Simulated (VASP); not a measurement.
# Mg4Rh5: relaxation of the atoms with RPBE+D3(BJ)

Mg4Rh5, a slab with vacuum:

```
CELL_PARAMETERS angstrom
3.09920 0.00000 0.00000
0.00000 3.09920 0.00000
0.00000 0.00000 27.39680
ATOMIC_POSITIONS crystal
Rh 0.50000 0.50000 0.27375
Rh 0.50000 0.50000 0.38688
Rh 0.50000 0.50000 0.50000
Rh 0.50000 0.50000 0.61312
Rh 0.50000 0.50000 0.72625
Mg 0.00000 0.00000 0.33032
Mg 0.00000 0.00000 0.44344
Mg 0.00000 0.00000 0.55656
Mg 0.00000 0.00000 0.66968
```

```yaml
Program: VASP 6.6.1
Task: relaxation of the atoms
Functional: RPBE
Dispersion: D3(BJ)
Potentials_or_basis: VASP PAW PBE potentials, release 64 (Rh_pv, Mg)
Cutoff: 520 eV
k_mesh: 7 × 7 × 1
Occupations: fermi-dirac, width 0.05 eV
Spin: no spin polarisation
Dipole_correction: yes
Atoms_held_fixed_from_0: "[0, 5, 1, 6]"
Further_INCAR_settings: ALGO = Normal; EDIFF = 1e-06; IBRION = 2; EDIFFG = -0.02; NSW = 60
```

```yaml
Energy_gained_by_relaxing: 89.5 meV/atom
Ionic_steps: 24
Band_gap_on_the_k_mesh: none (metal or under the smearing width)
Dispersion_energy_per_atom: -2.545 eV
```

The path:
```
step  energy change (eV)  largest force (eV/Å)  pressure (GPa)
   1              0.0000                1.4687          -13.98
   2             -0.0963                1.4667          -13.67
   3             -0.2616                1.4659          -12.52
   4             -0.2666                1.4659          -12.16
   5             -0.3484                1.4630          -11.83
   6             -0.4378                1.4577          -10.88
   7             -0.5401                1.4463          -10.90
   8             -0.6053                1.4276          -10.69
   9             -0.7004                1.4184          -10.42
  10             -0.7342                1.4094          -10.06
  11             -0.7913                1.4073           -9.71
  12             -0.7913                1.4075           -9.70
  13             -0.7981                1.4059           -9.60
  14             -0.7982                1.4059           -9.58
  15             -0.8015                1.4060           -9.46
  16             -0.8018                1.4061           -9.41
  17             -0.8028                1.4058           -9.36
  18             -0.8034                1.4055           -9.30
  19             -0.8041                1.4048           -9.28
  20             -0.8049                1.4025           -9.23
  21             -0.8051                1.4021           -9.20
  22             -0.8052                1.4018           -9.19
  23             -0.8052                1.4018           -9.18
  24             -0.8053                1.4019           -9.16
```

Final structure:
```xyz
9
Lattice="3.0992 0.0000 0.0000 0.0000 3.0992 0.0000 0.0000 0.0000 27.3968" Properties=species:S:1:pos:R:3 pbc="T T T"
Rh    1.5496    1.5496    7.5000
Rh    1.5496    1.5496   10.5992
Rh    1.5496    1.5496   13.4922
Rh    1.5496    1.5496   16.2867
Rh    1.5496    1.5496   19.0130
Mg    0.0000    0.0000    9.0496
Mg    0.0000    0.0000   12.1488
Mg    0.0000    0.0000   14.8966
Mg    0.0000    3.0992   17.6781
```

Levels at points of the mesh, in eV from the Fermi level:
| k point | band 39 | band 40 | band 41 | band 42 | band 43 | band 44 | band 45 | band 46 |
| --- | --- | --- | --- | --- | --- | --- | --- | --- |
| (0.00, 0.00, 0.00) | -0.20 | -0.20 | -0.06 | -0.06 | 0.03 | 0.19 | 0.39 | 0.61 |

Wall time 47 min on 1 thread of Intel(R) Xeon(R) Platinum 8375C CPU @ 2.90GHz (Ice Lake), with other jobs on the host, peak memory 0.42 GiB.

Caveat: the PAW data sets were made with another functional, which shifts forces and pressure a little.
